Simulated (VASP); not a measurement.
**CdO (Monteponite): input slips in a relaxation and what they do**

Aim: see how common mistakes in a VASP relaxation show up, on CdO (Monteponite). The starting structure is a measured crystal structure from the Crystallography Open Database. The first relaxation on each setting starts from this cell expanded by 3 % in volume.

Program: VASP 6.6.1. Level of theory: Kohn-Sham DFT with plane waves and PAW; PBEsol. Results are calculated unless marked as measured.

## (1) The structure

The structure is cubic, space group Fm-3m (No. 225). Conventional cell: a = 4.695 Å, b = 4.695 Å, c = 4.695 Å, α = 90.00°, β = 90.00°, γ = 90.00°. Cd has 6 O at 2.35 Å nearest. Nearest to O lie 6 Cd at 2.35 Å. Farther neighbours and most contacts between anions are not listed.

As a file:

```cif
data_structure
_symmetry_space_group_name_H-M 'P 1'
_symmetry_Int_Tables_number 1
_cell_length_a 3.3201
_cell_length_b 3.3201
_cell_length_c 3.3201
_cell_angle_alpha 60.000
_cell_angle_beta 60.000
_cell_angle_gamma 60.000
_cell_volume 25.88
loop_
_atom_site_label
_atom_site_type_symbol
_atom_site_fract_x
_atom_site_fract_y
_atom_site_fract_z
_atom_site_occupancy
Cd1 Cd 0.00000 0.00000 0.00000 1
O2 O 0.50000 0.50000 0.50000 1
```

## (2) Reference relaxation

This run starts from the cell of an earlier relaxation, which isn't shown; the restart sets up the plane waves anew.

INCAR reads:

```
SYSTEM = CdO
PREC = Accurate
ENCUT = 520
EDIFF = 1E-06
NELM = 100
ISMEAR = 0
SIGMA = 0.05
LREAL = .FALSE.
ALGO = Normal
GGA = PS
NBANDS = 15
LORBIT = 11
LWAVE = .FALSE.
LCHARG = .FALSE.
KPAR = 4
IBRION = 2
NSW = 50
ISIF = 3
EDIFFG = -0.006
```

POSCAR reads:

```
CdO
1.0
    0.0000000000      2.3535808075      2.3535808075
    2.3535808075      0.0000000000      2.3535808075
    2.3535808075      2.3535808075      0.0000000000
Cd O
1 1
Direct
    0.0000000000      0.0000000000      0.0000000000
    0.5000000000      0.5000000000      0.5000000000
```

KPOINTS reads:

```
Automatic mesh
0
Gamma
12 12 12
0 0 0
```

The projector-augmented-wave data sets are Cd and O (PBE family, release 64).

The run is started by

```bash
> mpirun -np 4 vasp_std
```

The program printed:

```text
[banner, memory and clock lines left out]
running    4 mpi-ranks, on    1 nodes
 distrk:  each k-point on    1 cores,    4 groups
 distr:  one band on    1 cores,    1 groups

 POSCAR found type information on POSCAR CdO
 POSCAR found :  2 types and       2 ions
|                                                                             |
|               ----> ADVICE to this user running VASP <----                  |
|                                                                             |
|     You enforced a specific xc type in the INCAR file but a different       |
|     [... a line on the potential file left out ...]
|     I HOPE YOU KNOW WHAT YOU ARE DOING!                                     |
|                                                                             |

 LDA part: xc-table for (Slater+PW92), standard interpolation
 POSCAR, INCAR and KPOINTS ok, starting setup
 FFT: planning ... GRIDC
 FFT: planning ... GRID_SOFT
 FFT: planning ... GRID
 WAVECAR not read
 entering main loop
       N       E                     dE             d eps       ncg     rms          rms(c)
DAV:   1     0.112440072011E+03    0.11244E+03   -0.10530E+04  2296   0.123E+03
DAV:   2    -0.659245931006E+01   -0.11903E+03   -0.10957E+03  2433   0.298E+02
DAV:   3    -0.100665480603E+02   -0.34741E+01   -0.34674E+01  2510   0.559E+01
DAV:   4    -0.100751411616E+02   -0.85931E-02   -0.85930E-02  2699   0.276E+00
DAV:   5    -0.100751649040E+02   -0.23742E-04   -0.23742E-04  2713   0.128E-01    0.988E+00
DAV:   6    -0.857580717972E+01    0.14994E+01   -0.44168E+00  2959   0.381E+01    0.896E+00
DAV:   7    -0.852895671148E+01    0.46850E-01   -0.59957E-01  2237   0.778E+00    0.470E+00
DAV:   8    -0.850793070595E+01    0.21026E-01   -0.10989E-01  2244   0.298E+00    0.646E-01
DAV:   9    -0.850403172939E+01    0.38990E-02   -0.79286E-03  2503   0.928E-01    0.132E-01
DAV:  10    -0.850400054472E+01    0.31185E-04   -0.11033E-03  2272   0.331E-01    0.505E-02
DAV:  11    -0.850402382414E+01   -0.23279E-04   -0.44749E-05  2657   0.691E-02    0.121E-02
DAV:  12    -0.850402144024E+01    0.23839E-05   -0.64590E-06  2523   0.335E-02    0.367E-03
DAV:  13    -0.850402134573E+01    0.94507E-07   -0.33767E-07  1318   0.663E-03
   1 F= -.85040213E+01 E0= -.85039783E+01  d E =-.850402E+01
 curvature:   0.00 expect dE= 0.000E+00 dE for cont linesearch  0.000E+00
 trial: gam= 0.00000 g(F)=  0.260E-59 g(S)=  0.168E-05 ort = 0.000E+00 (trialstep = 0.100E+01)
 search vector abs. value=  0.168E-05
 reached required accuracy - stopping structural energy minimisation
```

The job ended after 8.8 s (4 MPI ranks of Intel Xeon 6975P-C (Granite Rapids), shared host; peak memory 0.65 GiB).

Lines that name or quote the potential files are left out of all logs, and their timing lines are given in words.

OUTCAR, selected parts (step 2):

```text
ion  position               nearest neighbor table
   1  0.000  0.000  0.000-   2 2.35   2 2.35   2 2.35   2 2.35   2 2.35   2 2.35
   2  0.500  0.500  0.500-   1 2.35   1 2.35   1 2.35   1 2.35   1 2.35   1 2.35

  LATTYP: Found a face centered cubic cell.
 ALAT       =     4.7071616150

 Subroutine GETGRP returns: Found 48 space group operations
 (whereof 48 operations were pure point group operations)

The static configuration has the point symmetry O_h .

 Found     72 irreducible k-points:

   k-points           NKPTS =     72   k-points in BZ     NKDIM =     72   number of bands    NBANDS=     15

   dimension x,y,z NGX =    28 NGY =   28 NGZ =   28
   dimension x,y,z NGXF=    56 NGYF=   56 NGZF=   56

   ENCUT  =  520.0 eV  38.22 Ry    6.18 a.u.   6.19  6.19  6.19*2*pi/ulx,y,z

   NELECT =      18.0000    total number of electrons

 k-points in reciprocal lattice and weights: Automatic mesh
   0.00000000  0.00000000  0.00000000       0.001
   0.08333333  0.00000000  0.00000000       0.005
   0.16666667  0.00000000  0.00000000       0.005
   0.25000000  0.00000000  0.00000000       0.005
   0.33333333  0.00000000  0.00000000       0.005
   0.41666667  0.00000000  0.00000000       0.005
   0.50000000  0.00000000  0.00000000       0.002
   0.08333333  0.08333333  0.00000000       0.003
   0.16666667  0.08333333  0.00000000       0.014
[...]
-0.33333333  0.50000000  0.16666667       0.007
  -0.25000000  0.50000000  0.25000000       0.003

 average (electrostatic) potential at core
       1 -37.6252       2 -72.0626

 E-fermi :   1.8856

 k-point     1 :       0.0000    0.0000    0.0000
  band No.  band energies     occupation
    ...
      6      -4.5132      2.00000
      7       0.4937      2.00000
      8       0.4937      2.00000
      9       0.4937      2.00000
     10       1.2932      2.00000
     11      16.5945      0.00000
     12      18.6819      0.00000
     13      18.6819      0.00000
     14      18.6819      0.00000
     15      19.8242      0.00000

 k-point     2 :       0.0833    0.0000    0.0000
  band No.  band energies     occupation
    ...
      5      -4.5642      2.00000
      6      -4.5642      2.00000
      7      -0.2413      2.00000
      8       0.5917      2.00000
      9       0.5917      2.00000
     10       2.1266      0.00000
     11      15.6678      0.00000
     12      18.0666      0.00000
     13      18.0666      0.00000
     14      18.1365      0.00000
    ...

 k-point     3 :       0.1667    0.0000    0.0000
  band No.  band energies     occupation
    ...
      5      -4.6014      2.00000
      6      -4.6014      2.00000
      7      -1.0768      2.00000
      8       0.8504      2.00000
      9       0.8504      2.00000
     10       3.2692      0.00000
     11      13.7760      0.00000
     12      16.8404      0.00000
     13      16.8404      0.00000
     14      18.0965      0.00000
    ...

  Total       -0.0048217     -0.0048217     -0.0048217     -0.0000000      0.0000000     -0.0000000
  in kB       -0.2962755     -0.2962755     -0.2962755     -0.0000000      0.0000000     -0.0000000
  external PRESSURE =      -0.2962755 kB  Pullay stress =       0.0000000 kB

  energy-cutoff  :      520.00
  volume of cell :       26.07
      direct lattice vectors                 reciprocal lattice vectors
     0.000000000  2.353580808  2.353580808    -0.212442249  0.212442249  0.212442249
     2.353580808  0.000000000  2.353580808     0.212442249 -0.212442249  0.212442249
     2.353580808  2.353580808  0.000000000     0.212442249  0.212442249 -0.212442249

 POSITION                                       TOTAL-FORCE (eV/Angst)
 -----------------------------------------------------------------------------------
      0.00000      0.00000      0.00000         0.000000      0.000000      0.000000
      2.35358      2.35358      2.35358        -0.000000     -0.000000     -0.000000
 -----------------------------------------------------------------------------------
    total drift:                                0.000000      0.000000      0.000000

  FREE ENERGIE OF THE ION-ELECTRON SYSTEM (eV)
  ---------------------------------------------------
  free  energy   TOTEN  =        -8.5040213457 eV

  energy  without entropy=       -8.5039353132  energy(sigma->0) =       -8.50397833

 reached required accuracy - stopping structural energy minimisation

 total charge
# of ion       s       p       d       tot
------------------------------------------
    1        0.339   0.260   9.645  10.244
    2        1.569   3.334   0.000   4.903
--------------------------------------------------
tot          1.908   3.594   9.645  15.147

[... 3 further parts left out ...]
```

The PAW data sets were made with PBE, which is usual practice but a small mismatch for other functionals. The run keeps the 48 symmetry operations of its start, so it cannot find a distortion of lower symmetry.

The reference relaxation ends at 13.037 Å³ an atom.

## (3) Relaxation with a loose energy criterion for the relaxation

A slip made on purpose: a loose energy criterion for the relaxation. Against step 2 the input has EDIFFG = 0.1 (also changed: NELM).

INCAR, as its differences from that of step 2:

```diff
@@ -4,3 +4,3 @@
 EDIFF = 1E-06
-NELM = 100
+NELM = 60
 ISMEAR = 0
@@ -18,2 +18,2 @@
 ISIF = 3
-EDIFFG = -0.006
+EDIFFG = 0.1
```

POSCAR reads:

```
CdO
1.0
    0.0000000000      2.3708955712      2.3708955712
    2.3708955712      0.0000000000      2.3708955712
    2.3708955712      2.3708955712      0.0000000000
Cd O
1 1
Direct
    0.0000000000      0.0000000000      0.0000000000
    0.5000000000      0.5000000000      0.5000000000
```

KPOINTS is that of step 2.

The run is started by

```bash
> mpirun -np 4 vasp_std
```

The program printed:

```text
[banner, memory and clock lines left out]
running    4 mpi-ranks, on    1 nodes
[...]
[... a notice as in an earlier step ...]

 LDA part: xc-table for (Slater+PW92), standard interpolation
 POSCAR, INCAR and KPOINTS ok, starting setup
[...]
entering main loop
       N       E                     dE             d eps       ncg     rms          rms(c)
DAV:   1     0.114140618426E+03    0.11414E+03   -0.10474E+04  2288   0.122E+03
DAV:   2    -0.654557835030E+01   -0.12069E+03   -0.11014E+03  2468   0.298E+02
DAV:   3    -0.100689049460E+02   -0.35233E+01   -0.35160E+01  2559   0.563E+01
DAV:   4    -0.100771843788E+02   -0.82794E-02   -0.82793E-02  2608   0.270E+00
[...]
DAV:  11    -0.849890288570E+01   -0.26372E-04   -0.37889E-05  2678   0.616E-02    0.128E-02
DAV:  12    -0.849890106942E+01    0.18163E-05   -0.44137E-06  2351   0.274E-02    0.351E-03
DAV:  13    -0.849890095799E+01    0.11143E-06   -0.26435E-07  1339   0.597E-03
   1 F= -.84989010E+01 E0= -.84988575E+01  d E =-.849890E+01
[...]
DAV:   6    -0.850187237291E+01   -0.85661E-05   -0.63983E-05  2412   0.807E-02    0.258E-02
DAV:   7    -0.850187179318E+01    0.57973E-06   -0.32590E-06  2313   0.199E-02
   2 F= -.85018718E+01 E0= -.85018290E+01  d E =-.297084E-02
 trial-energy change:   -0.002971  1 .order   -0.002856   -0.018722    0.013010
 step:   0.5952(harm=  0.5900)  dis= 0.00000  next Energy=    -8.504497 (dE=-0.560E-02)
[...]
N       E                     dE             d eps       ncg     rms          rms(c)
DAV:   1    -0.854344149615E+01   -0.41569E-01   -0.72947E-01  2258   0.118E+01    0.142E+00
DAV:   2    -0.850846918424E+01    0.34972E-01   -0.81197E-02  2258   0.372E+00    0.464E-01
DAV:   3    -0.850511046193E+01    0.33587E-02   -0.67644E-03  2496   0.155E+00    0.493E-01
DAV:   4    -0.850470076691E+01    0.40970E-03   -0.72111E-04  2307   0.268E-01    0.292E-01
DAV:   5    -0.850454868793E+01    0.15208E-03   -0.83406E-05  2279   0.109E-01    0.261E-02
DAV:   6    -0.850454807474E+01    0.61319E-06   -0.12211E-05  2475   0.374E-02    0.126E-02
DAV:   7    -0.850454813458E+01   -0.59845E-07   -0.80680E-07  1194   0.993E-03
   3 F= -.85045481E+01 E0= -.85045051E+01  d E =-.564718E-02
[...]
reached required accuracy - stopping structural energy minimisation
```

Wall time 18 s (4 MPI ranks); peak memory 0.69 GiB.

From OUTCAR (step 3):

```text
  Total       -0.0028201     -0.0028201     -0.0028201     -0.0000000      0.0000000     -0.0000000
  in kB       -0.1732822     -0.1732822     -0.1732822     -0.0000000      0.0000000     -0.0000000
  external PRESSURE =      -0.1732822 kB  Pullay stress =       0.0000000 kB

 POSITION                                       TOTAL-FORCE (eV/Angst)
 -----------------------------------------------------------------------------------
      0.00000      0.00000      0.00000         0.000000     -0.000000      0.000000
      2.35358      2.35358      2.35358        -0.000000      0.000000     -0.000000
 -----------------------------------------------------------------------------------
    total drift:                                0.000000      0.000000      0.000000

  FREE ENERGIE OF THE ION-ELECTRON SYSTEM (eV)
  ---------------------------------------------------
  free  energy   TOTEN  =        -8.5045481346 eV

  energy  without entropy=       -8.5044621000  energy(sigma->0) =       -8.50450512

[... 2 parts as in an earlier step ...]

[... 2 further parts left out ...]
[key lines of the parts left out:]
E-fermi :   1.8854
```

With a loose energy criterion for the relaxation the cell ends at 13.037 Å³ an atom, +0.00 % from the reference.

## (4) Relaxation with too few electronic steps

A slip made on purpose: too few electronic steps. Against step 2 the input has NELM = 4 (also changed: NSW).

INCAR, as its differences from that of step 3:

```diff
@@ -4,3 +4,3 @@
 EDIFF = 1E-06
-NELM = 60
+NELM = 4
 ISMEAR = 0
@@ -16,4 +16,4 @@
 IBRION = 2
-NSW = 50
+NSW = 30
 ISIF = 3
-EDIFFG = 0.1
+EDIFFG = -0.006
```

POSCAR is that of step 3.

KPOINTS is that of step 3.

The run is started by

```bash
> mpirun -np 4 vasp_std
```

The program printed:

```text
[... set-up lines as in an earlier step ...]
 entering main loop
       N       E                     dE             d eps       ncg     rms          rms(c)
[... 4 cycles as in an earlier step ...]
 -----------------------------------------------------------------------------
|                                                                             |
|           W    W    AA    RRRRR   N    N  II  N    N   GGGG   !!!           |
|           W    W   A  A   R    R  NN   N  II  NN   N  G    G  !!!           |
|           W    W  A    A  R    R  N N  N  II  N N  N  G       !!!           |
|           W WW W  AAAAAA  RRRRR   N  N N  II  N  N N  G  GGG   !            |
|           WW  WW  A    A  R   R   N   NN  II  N   NN  G    G                |
|           W    W  A    A  R    R  N    N  II  N    N   GGGG   !!!           |
|                                                                             |
|     The electronic self-consistency was not achieved in the given           |
|     number of steps (NELM). The forces and other quantities evaluated       |
[...]
[... from here on, the cycles between the ionic steps are left out ...]
   2 F= -.70925233E+01 E0= -.70922666E+01  d E =0.298466E+01
[...]
|     The electronic self-consistency was not achieved in the given           |
   3 F= 0.54176158E+02 E0= 0.54194760E+02  d E =0.642533E+02
   4 F= -.39998041E+01 E0= -.39996691E+01  d E =0.607738E+01
   5 F= -.45070901E+01 E0= -.45067604E+01  d E =0.557009E+01
   6 F= -.48978349E+01 E0= -.48975347E+01  d E =0.517935E+01
   7 F= -.50840992E+01 E0= -.50838053E+01  d E =0.499309E+01
   8 F= -.88007956E+01 E0= -.88005686E+01  d E =-.371670E+01
   9 F= -.30156927E+01 E0= -.30156927E+01  d E =0.206841E+01
  10 F= -.84812666E+01 E0= -.84812252E+01  d E =-.339717E+01
  11 F= -.84433239E+01 E0= -.84432820E+01  d E =-.335922E+01
  12 F= -.84985422E+01 E0= -.84984984E+01  d E =-.552183E-01
  13 F= -.85048990E+01 E0= -.85048559E+01  d E =-.615751E-01
  14 F= -.85044858E+01 E0= -.85044428E+01  d E =-.611619E-01
  15 F= -.84915383E+01 E0= -.84914958E+01  d E =-.482143E-01
  16 F= -.85053266E+01 E0= -.85052835E+01  d E =-.620026E-01
  17 F= -.85014468E+01 E0= -.85014041E+01  d E =-.581228E-01
  18 F= -.85046690E+01 E0= -.85046260E+01  d E =-.613450E-01
[...]
reached required accuracy - stopping structural energy minimisation
```

The job ended after 40 s (4 MPI ranks; peak memory 0.74 GiB).

Parts of OUTCAR (step 4):

```text
  Total        0.0099073      0.0099073      0.0099073      0.0000000      0.0000000      0.0000000
  in kB        0.6097759      0.6097759      0.6097759      0.0000000      0.0000000      0.0000000
  external PRESSURE =       0.6097759 kB  Pullay stress =       0.0000000 kB

 POSITION                                       TOTAL-FORCE (eV/Angst)
 -----------------------------------------------------------------------------------
      0.00000      0.00000      0.00000        -0.000000     -0.000000     -0.000000
      2.35227      2.35227      2.35227         0.000000      0.000000      0.000000
 -----------------------------------------------------------------------------------
    total drift:                                0.000000      0.000000      0.000000

  FREE ENERGIE OF THE ION-ELECTRON SYSTEM (eV)
  ---------------------------------------------------
  free  energy   TOTEN  =        -8.5046689562 eV

  energy  without entropy=       -8.5045829757  energy(sigma->0) =       -8.50462597

[... 2 parts as in an earlier step ...]

[... 2 further parts left out ...]
[key lines of the parts left out:]
E-fermi :   1.9051
```

Logs of long relaxations may skip ionic steps without a mark.

The search for the minimum reports success, but an electronic loop had used up its NELM cycles before it reached EDIFF, so the run counts as unconverged.

[end of part 1 of 2]

[Lines on the potential files, build, host, timing and source positions are cut from VASP's logs without a mark.]

[Logs are printed without paths, hosts, clocks, repeated set-up lines and the standing remarks that a program may print on its own settings, such as how far it seeks lower states.]

[Hosts, paths, dates, database ids (printed as entryN), source tags and the programs' standing remarks are cut or masked in the printed files.]
